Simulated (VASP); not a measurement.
**Band-edge properties of NaCl**

The runs below take NaCl at its given cell and follow the band edges through several levels. The start is a computed cell from the Materials Project.

Method: PBEsol; plane waves and PAW (Na_pv, Cl), in the first sound run; inputs show where later runs differ, in VASP 6.6.1.

Report form: the programs' logs are mostly left out.

## 1. Set-up

The structure is cubic, space group Pm-3m (No. 221). Conventional cell: a = 3.502 Å, b = 3.502 Å, c = 3.502 Å, α = 90.00°, β = 90.00°, γ = 90.00°. Nearest to Na lie 8 Cl at 3.03 Å. Cl has 8 Na at 3.03 Å nearest. Farther neighbours and most contacts between anions are not listed.

## 2. Relaxation of the atoms

The cell is kept as given; the atoms are relaxed first, so that no residual force shifts the band edges.

Input file INCAR:

```
SYSTEM = NaCl
PREC = Accurate
ENCUT = 400
EDIFF = 1E-06
NELM = 100
ISMEAR = 0
SIGMA = 0.02
LREAL = .FALSE.
ALGO = Normal
GGA = PS
NBANDS = 13
LORBIT = 11
LWAVE = .FALSE.
LCHARG = .FALSE.
KPAR = 4
IBRION = 2
NSW = 40
ISIF = 2
EDIFFG = -0.005
```

Input file POSCAR:

```
NaCl
1.0
    3.5021900000      0.0000000000      0.0000000000
    0.0000000000      3.5021900000      0.0000000000
    0.0000000000      0.0000000000      3.5021900000
Na Cl
1 1
Direct
    0.0000000000      0.0000000000      0.0000000000
    0.5000000000      0.5000000000      0.5000000000
```

Input file KPOINTS:

```
Automatic mesh
0
Gamma
8 8 8
0 0 0
```

Potentials, in the order of the species: Na_pv and Cl (PBE family, release 64).

On the command line:

```sh
mpirun -np 4 vasp_std
```

Run time: 3 s. Hardware: 4 MPI ranks of AMD EPYC 9R14 (Zen 4), shared host; peak memory 0.43 GiB; 8.5 s of CPU time.

The gap is read on the k-mesh alone, so it is an upper bound where the band edges lie off the mesh. The PAW data sets were made with PBE, which is usual practice but a small mismatch for other functionals. The run keeps the 48 symmetry operations of its start, so it cannot find a distortion of lower symmetry.

The forces vanish from the start, and no atom moves.

This step gave:

```yaml
electronic_steps: 12
electrons: 14
bands: 13
irreducible_k_points: 35
symmetry_operations: 48
free_energy_toten: -6.723 eV
fermi_energy: 0.4802 eV
pressure: -1.392 GPa
metallic: no
valence_top_at_k: 0.5, 0.5, 0
conduction_bottom_at_k: 0, 0, 0
least_direct_gap_at_k: 0, 0, 0
gap_on_the_k_mesh: 3.835 eV
least_direct_gap_on_the_k_mesh: 4.335 eV
```

## 3. Bands on a dense mesh

A dense even mesh and a path are solved together, since either alone can miss a band edge.

INCAR: that of step 2 with these lines changed.

```diff
@@ -10,3 +10,3 @@
 GGA = PS
-NBANDS = 13
+NBANDS = 19
 LORBIT = 11
@@ -15,5 +15,2 @@
 KPAR = 4
-IBRION = 2
-NSW = 40
 ISIF = 2
-EDIFFG = -0.005
```

POSCAR is that of step 2.

Input file KPOINTS:

```
Automatic mesh
0
Gamma
12 12 12
0 0 0
```

Input file KPOINTS_OPT:

```
Line mode
24
Line-mode
Reciprocal
  0.00000000   0.00000000   0.00000000 GAMMA
  0.00000000   0.50000000   0.00000000 X

  0.00000000   0.50000000   0.00000000 X
  0.50000000   0.50000000   0.00000000 M

  0.50000000   0.50000000   0.00000000 M
  0.00000000   0.00000000   0.00000000 GAMMA

  0.00000000   0.00000000   0.00000000 GAMMA
  0.50000000   0.50000000   0.50000000 R

  0.50000000   0.50000000   0.50000000 R
  0.00000000   0.50000000   0.00000000 X

  0.50000000   0.50000000   0.00000000 M
  0.50000000   0.50000000   0.50000000 R
```

On the command line:

```sh
mpirun -np 4 vasp_std
```

Run time: 12 s. Hardware: 4 MPI ranks; peak memory 0.61 GiB.

Numbers from this step:

| Property | Result |
| --- | --- |
| electronic steps | 11 |
| bands | 19 |
| irreducible k points | 84 |
| Fermi energy | 0.5262 eV |
| pressure | -1.409 GPa |
| least gap on mesh and path | 3.834 eV |
| least direct gap on mesh and path | 4.334 eV |

The electronic bands at the labelled points (eV, zero at the valence-band top; v1 is the highest filled band, c1 the lowest empty one):

```csv
point,v3,v2,v1,c1,c2,c3,c4
Γ,-0.50,-0.50,-0.50,3.83,8.41,8.41,15.58
0.48 of the way,-1.88,-0.39,-0.39,5.11,9.03,9.22,13.06
X,-3.00,-0.26,-0.26,6.74,8.49,10.38,11.77
0.48 of the way,-2.71,-1.34,-0.14,6.93,8.00,10.66,11.33
M,-2.31,-2.31,0.00,5.42,9.73,10.87,10.87
0.48 of the way,-1.91,-1.59,-0.25,6.37,8.55,10.19,11.73
Γ,-0.50,-0.50,-0.50,3.83,8.41,8.41,15.58
0.48 of the way,-1.68,-1.31,-1.31,6.79,9.35,9.35,11.34
R,-1.88,-1.88,-1.88,6.96,6.96,6.96,11.66
0.52 of the way,-2.45,-1.25,-1.11,6.98,8.37,8.78,12.14
X,-3.00,-0.26,-0.26,6.74,8.49,10.38,11.77
jump to M,-2.31,-2.31,0.00,5.42,9.73,10.87,10.87
0.52 of the way,-2.09,-2.09,-1.10,6.10,8.21,8.21,12.39
R,-1.88,-1.88,-1.88,6.96,6.96,6.96,11.66
```

Of the projections kept (Na, Cl), the largest for each band there; the rest of the weight can lie on other orbitals:

| point | v3 | v2 | v1 | c1 | c2 | c3 | c4 |
| --- | --- | --- | --- | --- | --- | --- | --- |
| Γ | Cl 0.99 | Cl 0.99 | Cl 0.99 | Na 0.58 | - | - | Na 0.67 |
| X | Cl 0.93 | Cl 1.00 | Cl 1.00 | Na 0.51 | Cl 0.55 | - | Na 1.00 |
| M | Cl 0.97 | Cl 0.97 | Cl 1.00 | Na 1.00 | Cl 1.00 | Cl 0.59 | Cl 0.59 |
| Γ | Cl 0.99 | Cl 0.99 | Cl 0.99 | Na 0.58 | - | - | Na 0.68 |
| R | Cl 1.00 | Cl 1.00 | Cl 1.00 | Na 1.00 | Na 1.00 | Na 1.00 | Na 1.00 |
| X | Cl 0.93 | Cl 1.00 | Cl 1.00 | Na 0.51 | Cl 0.55 | - | Na 1.00 |

At this level the gap is 3.83 eV.

On this path the gap is indirect, 3.83 eV, with the valence top at M and the conduction bottom at Γ. The least direct gap is 4.33 eV.

## 4. Effective masses

Masses follow from the curvature at each edge; two step lengths test the parabola and the numerical noise.

Input file INCAR:

```
SYSTEM = NaCl
PREC = Accurate
ENCUT = 400
EDIFF = 1E-08
NELM = 100
ISMEAR = 0
SIGMA = 0.02
LREAL = .FALSE.
ALGO = Normal
GGA = PS
NBANDS = 13
LORBIT = 11
LWAVE = .FALSE.
LCHARG = .FALSE.
KPAR = 4
```

POSCAR is that of step 3.

Input file KPOINTS:

```
Automatic mesh
0
Gamma
8 8 8
0 0 0
```

Input file KPOINTS_OPT:

```
points round the band edges
26
Reciprocal
  0.5000000000   0.5000000000   0.0000000000 1
  0.0000000000   0.0000000000   0.0000000000 1
  0.4955408732   0.5000000000   0.0000000000 1
  0.5044591268   0.5000000000   0.0000000000 1
  0.5000000000   0.4955408732   0.0000000000 1
  0.5000000000   0.5044591268   0.0000000000 1
  0.5000000000   0.5000000000  -0.0044591268 1
  0.5000000000   0.5000000000   0.0044591268 1
  0.4832782745   0.5000000000   0.0000000000 1
  0.5167217255   0.5000000000   0.0000000000 1
  0.5000000000   0.4832782745   0.0000000000 1
  0.5000000000   0.5167217255   0.0000000000 1
  0.5000000000   0.5000000000  -0.0167217255 1
  0.5000000000   0.5000000000   0.0167217255 1
 -0.0044591268   0.0000000000   0.0000000000 1
  0.0044591268   0.0000000000   0.0000000000 1
  0.0000000000  -0.0044591268   0.0000000000 1
  0.0000000000   0.0044591268   0.0000000000 1
  0.0000000000   0.0000000000  -0.0044591268 1
  0.0000000000   0.0000000000   0.0044591268 1
 -0.0167217255   0.0000000000   0.0000000000 1
  0.0167217255   0.0000000000   0.0000000000 1
  0.0000000000  -0.0167217255   0.0000000000 1
  0.0000000000   0.0167217255   0.0000000000 1
  0.0000000000   0.0000000000  -0.0167217255 1
  0.0000000000   0.0000000000   0.0167217255 1
```

On the command line:

```sh
mpirun -np 4 vasp_std
```

Wall time 4.2 s (4 MPI ranks); peak memory 0.47 GiB.

This step gave:

- electronic steps: 15
- bands: 13
- irreducible k points: 35
- Fermi energy: 0.4802 eV
- pressure: -1.404 GPa

Central differences; holes have negative curvature. Effective masses along the Cartesian axes:

```csv
edge,band from the gap,direction,step (Å⁻¹),mass (electron masses)
VBM,-1,x,0.008,-4.491
VBM,-1,y,0.008,-4.491
VBM,-1,z,0.008,-0.5218
VBM,-1,x,0.03,-4.493
VBM,-1,y,0.03,-4.493
VBM,-1,z,0.03,-0.5224
CBM,1,x,0.008,0.3603
CBM,1,y,0.008,0.3603
CBM,1,z,0.008,0.3603
CBM,1,x,0.03,0.3615
CBM,1,y,0.03,0.3615
CBM,1,z,0.03,0.3615
```

The run ends at a pressure of -1.40 GPa.

## 5. Bands with spin-orbit coupling

This step: PBEsol, spin-orbit coupling; plane waves and PAW (Na_pv, Cl) (VASP 6.6.1).

Spin-orbit coupling can split and shift the band edges, more so for heavy elements, so the bands are solved again with spinors.

Input file INCAR:

```
SYSTEM = NaCl
PREC = Accurate
ENCUT = 400
EDIFF = 1E-06
NELM = 100
ISMEAR = 0
SIGMA = 0.02
LREAL = .FALSE.
ALGO = Normal
GGA = PS
LNONCOLLINEAR = .TRUE.
MAGMOM = 0 0 0 0 0 0
NBANDS = 26
GGA_COMPAT = .FALSE.
LASPH = .TRUE.
LSORBIT = .TRUE.
LORBIT = 11
LWAVE = .FALSE.
LCHARG = .FALSE.
KPAR = 4
ISIF = 2
```

POSCAR is that of step 4.

KPOINTS is that of step 4.

Input file KPOINTS_OPT:

```
Line mode
16
Line-mode
Reciprocal
  0.00000000   0.00000000   0.00000000 GAMMA
  0.00000000   0.50000000   0.00000000 X

  0.00000000   0.50000000   0.00000000 X
  0.50000000   0.50000000   0.00000000 M

  0.50000000   0.50000000   0.00000000 M
  0.00000000   0.00000000   0.00000000 GAMMA

  0.00000000   0.00000000   0.00000000 GAMMA
  0.50000000   0.50000000   0.50000000 R

  0.50000000   0.50000000   0.50000000 R
  0.00000000   0.50000000   0.00000000 X

  0.50000000   0.50000000   0.00000000 M
  0.50000000   0.50000000   0.50000000 R
```

On the command line:

```sh
mpirun -np 4 vasp_ncl
```

The job ended after 29 s (4 MPI ranks; peak memory 0.85 GiB; 1.8 min of CPU time).

LASPH is switched on together with spin-orbit coupling, so the change from the scalar run holds both.

Numbers from this step:

- electronic steps: 17
- bands: 26
- free energy (TOTEN): -6.725 eV
- Fermi energy: 0.4552 eV
- pressure: -1.390 GPa
- least direct gap on mesh and path: 4.293 eV

The spin moment in the PAW sphere vanishes on all atoms.

On-site spin-orbit energy by atom:

| atom | on-site spin-orbit energy (eV) |
| --- | --- |
| Na1 | -0.0007 |
| Cl2 | -0.0029 |

Electronic bands along the path, in eV, zero at the valence-band top; v1 is the highest filled band, c1 the lowest empty one:

| point | v4 | v3 | v2 | v1 | c1 | c2 | c3 | c4 |
| --- | --- | --- | --- | --- | --- | --- | --- | --- |
| Γ | -0.46 | -0.46 | -0.46 | -0.46 | 3.83 | 3.83 | 8.41 | 8.41 |
| 0.47 of the way | -0.44 | -0.44 | -0.36 | -0.36 | 5.07 | 5.07 | 9.00 | 9.00 |
| X | -0.31 | -0.31 | -0.22 | -0.22 | 6.74 | 6.74 | 8.49 | 8.49 |
| 0.47 of the way | -1.31 | -1.31 | -0.15 | -0.15 | 6.99 | 6.99 | 7.96 | 7.96 |
| M | -2.28 | -2.28 | 0.00 | 0.00 | 5.42 | 5.42 | 9.73 | 9.73 |
| 0.47 of the way | -1.62 | -1.62 | -0.24 | -0.24 | 6.42 | 6.42 | 8.49 | 8.49 |
| Γ | -0.46 | -0.46 | -0.46 | -0.46 | 3.83 | 3.83 | 8.41 | 8.41 |
| 0.47 of the way | -1.32 | -1.32 | -1.25 | -1.25 | 6.74 | 6.74 | 9.39 | 9.39 |
| R | -1.85 | -1.85 | -1.85 | -1.85 | 6.96 | 6.96 | 6.97 | 6.97 |
| 0.53 of the way | -1.23 | -1.23 | -1.07 | -1.07 | 7.01 | 7.01 | 8.44 | 8.44 |
| X | -0.31 | -0.31 | -0.22 | -0.22 | 6.74 | 6.74 | 8.49 | 8.49 |
| jump to M | -2.28 | -2.28 | 0.00 | 0.00 | 5.42 | 5.42 | 9.73 | 9.73 |
| 0.53 of the way | -2.05 | -2.05 | -1.13 | -1.13 | 6.13 | 6.13 | 8.15 | 8.15 |
| R | -1.85 | -1.85 | -1.85 | -1.85 | 6.96 | 6.96 | 6.97 | 6.97 |

Of the projections kept (Na, Cl), the largest for each band there; the rest of the weight can lie on other orbitals:

```
point       v4       v3       v2       v1       c1       c2       c3       c4
    Γ  Cl 0.99  Cl 0.99  Cl 0.99  Cl 0.99  Na 0.58  Na 0.58        -        -
    X  Cl 1.00  Cl 1.00  Cl 1.00  Cl 1.00  Na 0.51  Na 0.51  Cl 0.55  Cl 0.55
    M  Cl 0.97  Cl 0.97  Cl 1.00  Cl 1.00  Na 1.00  Na 1.00  Cl 1.00  Cl 1.00
    Γ  Cl 0.99  Cl 0.99  Cl 0.99  Cl 0.99  Na 0.58  Na 0.58        -        -
    R  Cl 1.00  Cl 1.00  Cl 1.00  Cl 1.00  Na 1.00  Na 1.00  Na 1.00  Na 1.00
    X  Cl 1.00  Cl 1.00  Cl 1.00  Cl 1.00  Na 0.51  Na 0.51  Cl 0.55  Cl 0.55
```

## 6. Effective masses with spin-orbit coupling

The masses are taken again with the coupling, at the edges of the step before.

INCAR: that of step 5 with these lines changed.

```diff
@@ -3,3 +3,3 @@
 ENCUT = 400
-EDIFF = 1E-06
+EDIFF = 1E-08
 NELM = 100
@@ -20,2 +20 @@
 KPAR = 4
-ISIF = 2
```

POSCAR is that of step 5.

KPOINTS is that of step 5.

Input file KPOINTS_OPT:

```
points round the band edges
26
Reciprocal
  0.5000000000   0.5000000000   0.0000000000 1
  0.0000000000   0.0000000000   0.0000000000 1
  0.4955408732   0.5000000000   0.0000000000 1
  0.5044591268   0.5000000000   0.0000000000 1
  0.5000000000   0.4955408732   0.0000000000 1
  0.5000000000   0.5044591268   0.0000000000 1
  0.5000000000   0.5000000000  -0.0044591268 1
  0.5000000000   0.5000000000   0.0044591268 1
  0.4832782745   0.5000000000   0.0000000000 1
  0.5167217255   0.5000000000   0.0000000000 1
  0.5000000000   0.4832782745   0.0000000000 1
  0.5000000000   0.5167217255   0.0000000000 1
  0.5000000000   0.5000000000  -0.0167217255 1
  0.5000000000   0.5000000000   0.0167217255 1
 -0.0044591268   0.0000000000   0.0000000000 1
  0.0044591268   0.0000000000   0.0000000000 1
  0.0000000000  -0.0044591268   0.0000000000 1
  0.0000000000   0.0044591268   0.0000000000 1
  0.0000000000   0.0000000000  -0.0044591268 1
  0.0000000000   0.0000000000   0.0044591268 1
 -0.0167217255   0.0000000000   0.0000000000 1
  0.0167217255   0.0000000000   0.0000000000 1
  0.0000000000  -0.0167217255   0.0000000000 1
  0.0000000000   0.0167217255   0.0000000000 1
  0.0000000000   0.0000000000  -0.0167217255 1
  0.0000000000   0.0000000000   0.0167217255 1
```

On the command line:

```sh
mpirun -np 4 vasp_ncl
```

It took 24 s on 4 MPI ranks; peak memory 0.89 GiB.

This step gave:

* electronic steps: 20
* pressure: -1.401 GPa

The spin moment in the PAW sphere vanishes on all atoms.

On-site spin-orbit energy by atom:

```
atom  on-site spin-orbit energy (eV)
 Na1                         -0.0007
 Cl2                         -0.0029
```

Central differences; holes have negative curvature. Effective masses along the Cartesian axes:

```
edge  band from the gap  direction  step (Å⁻¹)  mass (electron masses)
 VBM                 -1          x       0.008                  -4.494
 VBM                 -2          x       0.008                  -4.494
 VBM                 -1          y       0.008                  -4.494
 VBM                 -2          y       0.008                  -4.494
 VBM                 -1          z       0.008                  -0.522
 VBM                 -2          z       0.008                  -0.522
 VBM                 -1          x        0.03                  -4.497
 VBM                 -2          x        0.03                  -4.497
 VBM                 -1          y        0.03                  -4.497
 VBM                 -2          y        0.03                  -4.497
 VBM                 -1          z        0.03                 -0.5227
 VBM                 -2          z        0.03                 -0.5227
 CBM                  1          x       0.008                  0.3603
 CBM                  2          x       0.008                  0.3603
 CBM                  1          y       0.008                  0.3603
 CBM                  2          y       0.008                  0.3603
 CBM                  1          z       0.008                  0.3603
 CBM                  2          z       0.008                  0.3603
 CBM                  1          x        0.03                  0.3615
 CBM                  2          x        0.03                  0.3615
 CBM                  1          y        0.03                  0.3615
 CBM                  2          y        0.03                  0.3615
 CBM                  1          z        0.03                  0.3615
 CBM                  2          z        0.03                  0.3615
```

## 7. Dielectric tensor, Born charges and zone-centre modes

This step: PBEsol; plane waves and PAW (Na_pv, Cl) (VASP 6.6.1).

Perturbation theory gives the screening, the Born charges and the zone-centre modes; it wants a tight threshold.

Input file INCAR:

```
SYSTEM = NaCl
PREC = Accurate
ENCUT = 400
EDIFF = 1E-08
NELM = 100
ISMEAR = 0
SIGMA = 0.02
LREAL = .FALSE.
ALGO = Normal
GGA = PS
NBANDS = 13
LORBIT = 11
LWAVE = .FALSE.
LCHARG = .FALSE.
KPAR = 4
IBRION = 8
LEPSILON = .TRUE.
```

POSCAR is that of step 6.

Input file KPOINTS:

```
Automatic mesh
0
Gamma
12 12 12
0 0 0
```

On the command line:

```sh
mpirun -np 4 vasp_std
```

Elapsed: 1.9 min, on 4 MPI ranks; peak memory 1.1 GiB.

Energies printed during the response cycles are not total energies of the cell.

This step gave:

```yaml
bands: 13
irreducible_k_points: 84
pressure_of_the_cell: -1.404 GPa
largest_force_of_the_cell: 0 eV/Å
fermi_energy: 0.4801 eV
gap_on_the_k_mesh: 3.834 eV
```

Electronic dielectric tensor with local fields:

```
2.75 0.00 0.00
0.00 2.75 0.00
0.00 0.00 2.75
```

Ionic part of the static dielectric tensor:

```
20.53  0.00  0.00
 0.00 20.53  0.00
 0.00  0.00 20.53
```

Born effective charge (e), principal values of the symmetric part by kind of site:

| atom | atoms with these values | low | middle | high | mean |
| --- | --- | --- | --- | --- | --- |
| Na1 | 1 | 1.19 | 1.19 | 1.19 | 1.19 |
| Cl2 | 1 | -1.19 | -1.19 | -1.19 | -1.19 |

In full for Cl2:

```
-1.19  0.00  0.00
 0.00 -1.19  0.00
 0.00  0.00 -1.19
```

Infrared lines, with heights relative to the strongest:

```csv
position (cm⁻¹),lines merged,"squared mode dipole, relative"
75,3,100
```

Transverse limit, no LO-TO splitting. The modes at Γ (shares of kinetic energy by element, %):

```csv
mode,frequency (cm⁻¹),symmetry,IR,Na %,Cl %
1,-2.0,acoustic,7.2e-5,42,58
2,-2.0,acoustic,7.2e-5,42,58
3,-2.0,acoustic,7.2e-5,42,58
4,74.7,T1u,0.10,58,42
5,74.7,T1u,0.10,58,42
6,74.7,T1u,0.10,58,42
```

Displacements in mode 6 (74.7 cm⁻¹), the largest set to 1:
```
Na1  0.00  0.00 -1.00
Cl2  0.00  0.00  0.68
```

## 8. Bands on the mesh of the strain series

The unstrained gap is taken on the mesh of the strained cells, so that mesh errors cancel.

Input file INCAR:

```
SYSTEM = NaCl
PREC = Accurate
ENCUT = 400
EDIFF = 1E-06
NELM = 100
ISMEAR = 0
SIGMA = 0.02
LREAL = .FALSE.
ALGO = Normal
GGA = PS
NBANDS = 19
LORBIT = 11
LWAVE = .FALSE.
LCHARG = .FALSE.
KPAR = 4
ISIF = 2
```

POSCAR is that of step 7.

Input file KPOINTS:

```
Automatic mesh
0
Gamma
8 8 8
0 0 0
```

Input file KPOINTS_OPT:

```
Line mode
16
Line-mode
Reciprocal
  0.00000000   0.00000000   0.00000000 GAMMA
  0.00000000   0.50000000   0.00000000 X

  0.00000000   0.50000000   0.00000000 X
  0.50000000   0.50000000   0.00000000 M

  0.50000000   0.50000000   0.00000000 M
  0.00000000   0.00000000   0.00000000 GAMMA

  0.00000000   0.00000000   0.00000000 GAMMA
  0.50000000   0.50000000   0.50000000 R

  0.50000000   0.50000000   0.50000000 R
  0.00000000   0.50000000   0.00000000 X

  0.50000000   0.50000000   0.00000000 M
  0.50000000   0.50000000   0.50000000 R
```

On the command line:

```sh
mpirun -np 4 vasp_std
```

Run time: 7 s. Hardware: 4 MPI ranks; peak memory 0.49 GiB; 25 s of CPU time.

This step gave:

```yaml
electronic_steps: 11
bands: 19
irreducible_k_points: 35
free_energy_toten: -6.723 eV
fermi_energy: 0.5278 eV
pressure: -1.410 GPa
least_direct_gap_on_mesh_and_path: 4.334 eV
```

The electronic bands at the labelled points (eV, zero at the valence-band top; v1 is the highest filled band, c1 the lowest empty one):

| point | v3 | v2 | v1 | c1 | c2 | c3 | c4 |
| --- | --- | --- | --- | --- | --- | --- | --- |
| Γ | -0.50 | -0.50 | -0.50 | 3.83 | 8.41 | 8.41 | 15.58 |
| 0.47 of the way | -1.83 | -0.40 | -0.40 | 5.07 | 9.00 | 9.21 | 13.12 |
| X | -3.00 | -0.26 | -0.26 | 6.74 | 8.49 | 10.38 | 11.77 |
| 0.47 of the way | -2.72 | -1.31 | -0.15 | 6.99 | 7.96 | 10.66 | 11.31 |
| M | -2.31 | -2.31 | 0.00 | 5.42 | 9.73 | 10.87 | 10.87 |
| 0.47 of the way | -1.94 | -1.62 | -0.24 | 6.42 | 8.49 | 10.23 | 11.75 |
| Γ | -0.50 | -0.50 | -0.50 | 3.83 | 8.41 | 8.41 | 15.58 |
| 0.47 of the way | -1.66 | -1.29 | -1.29 | 6.74 | 9.40 | 9.40 | 11.35 |
| R | -1.88 | -1.88 | -1.88 | 6.96 | 6.96 | 6.96 | 11.66 |
| 0.53 of the way | -2.47 | -1.22 | -1.08 | 7.01 | 8.44 | 8.77 | 12.16 |
| X | -3.00 | -0.26 | -0.26 | 6.74 | 8.49 | 10.38 | 11.77 |
| jump to M | -2.31 | -2.31 | 0.00 | 5.42 | 9.73 | 10.87 | 10.87 |
| 0.53 of the way | -2.08 | -2.08 | -1.13 | 6.13 | 8.15 | 8.15 | 12.49 |
| R | -1.88 | -1.88 | -1.88 | 6.96 | 6.96 | 6.96 | 11.66 |

Of the projections kept (Na, Cl), the largest for each band there; the rest of the weight can lie on other orbitals:

(Unchanged from step 3.)

On this path the gap is indirect, 3.83 eV, with the valence top at M and the conduction bottom at Γ. The least direct gap is 4.33 eV.

## 9. Strained cell, atoms relaxed, strain hydrostatic -0.5 %

Strain can move atoms inside the cell where symmetry leaves them free, so a relaxation comes before the gap is read.

INCAR: that of step 8 with these lines changed.

```diff
@@ -10,3 +10,3 @@
 GGA = PS
-NBANDS = 19
+NBANDS = 13
 LORBIT = 11
@@ -15,2 +15,5 @@
 KPAR = 4
+IBRION = 2
+NSW = 30
 ISIF = 2
+EDIFFG = -0.003
```

Input file POSCAR:

```
NaCl
1.0
    3.4846790500      0.0000000000      0.0000000000
    0.0000000000      3.4846790500      0.0000000000
    0.0000000000      0.0000000000      3.4846790500
Na Cl
1 1
Direct
    0.0000000000      0.0000000000      0.0000000000
    0.5000000000      0.5000000000      0.5000000000
```

KPOINTS is that of step 8.

On the command line:

```sh
mpirun -np 4 vasp_std
```

Elapsed: 2.8 s, on 4 MPI ranks; peak memory 0.42 GiB; 8.4 s of CPU time.

The forces vanish from the start, and no atom moves.

This step gave:

- electronic steps: 12
- bands: 13
- free energy (TOTEN): -6.727 eV
- Fermi energy: 0.6572 eV
- pressure: -1.037 GPa
- gap on the k-mesh: 3.882 eV
- least direct gap on the k-mesh: 4.395 eV

[end of part 1 of 2]

[Lines on the potential files, build, host, timing and source positions are cut from VASP's logs without a mark.]

[Logs are printed without paths, hosts, clocks, repeated set-up lines and the standing remarks that a program may print on its own settings, such as how far it seeks lower states.]

[Hosts, paths, dates, database ids (printed as entryN), source tags and the programs' standing remarks are cut or masked in the printed files.]

[In band tables of VASP the shares of atoms and orbitals are scaled to a sum of 1 inside the atoms' spheres.]
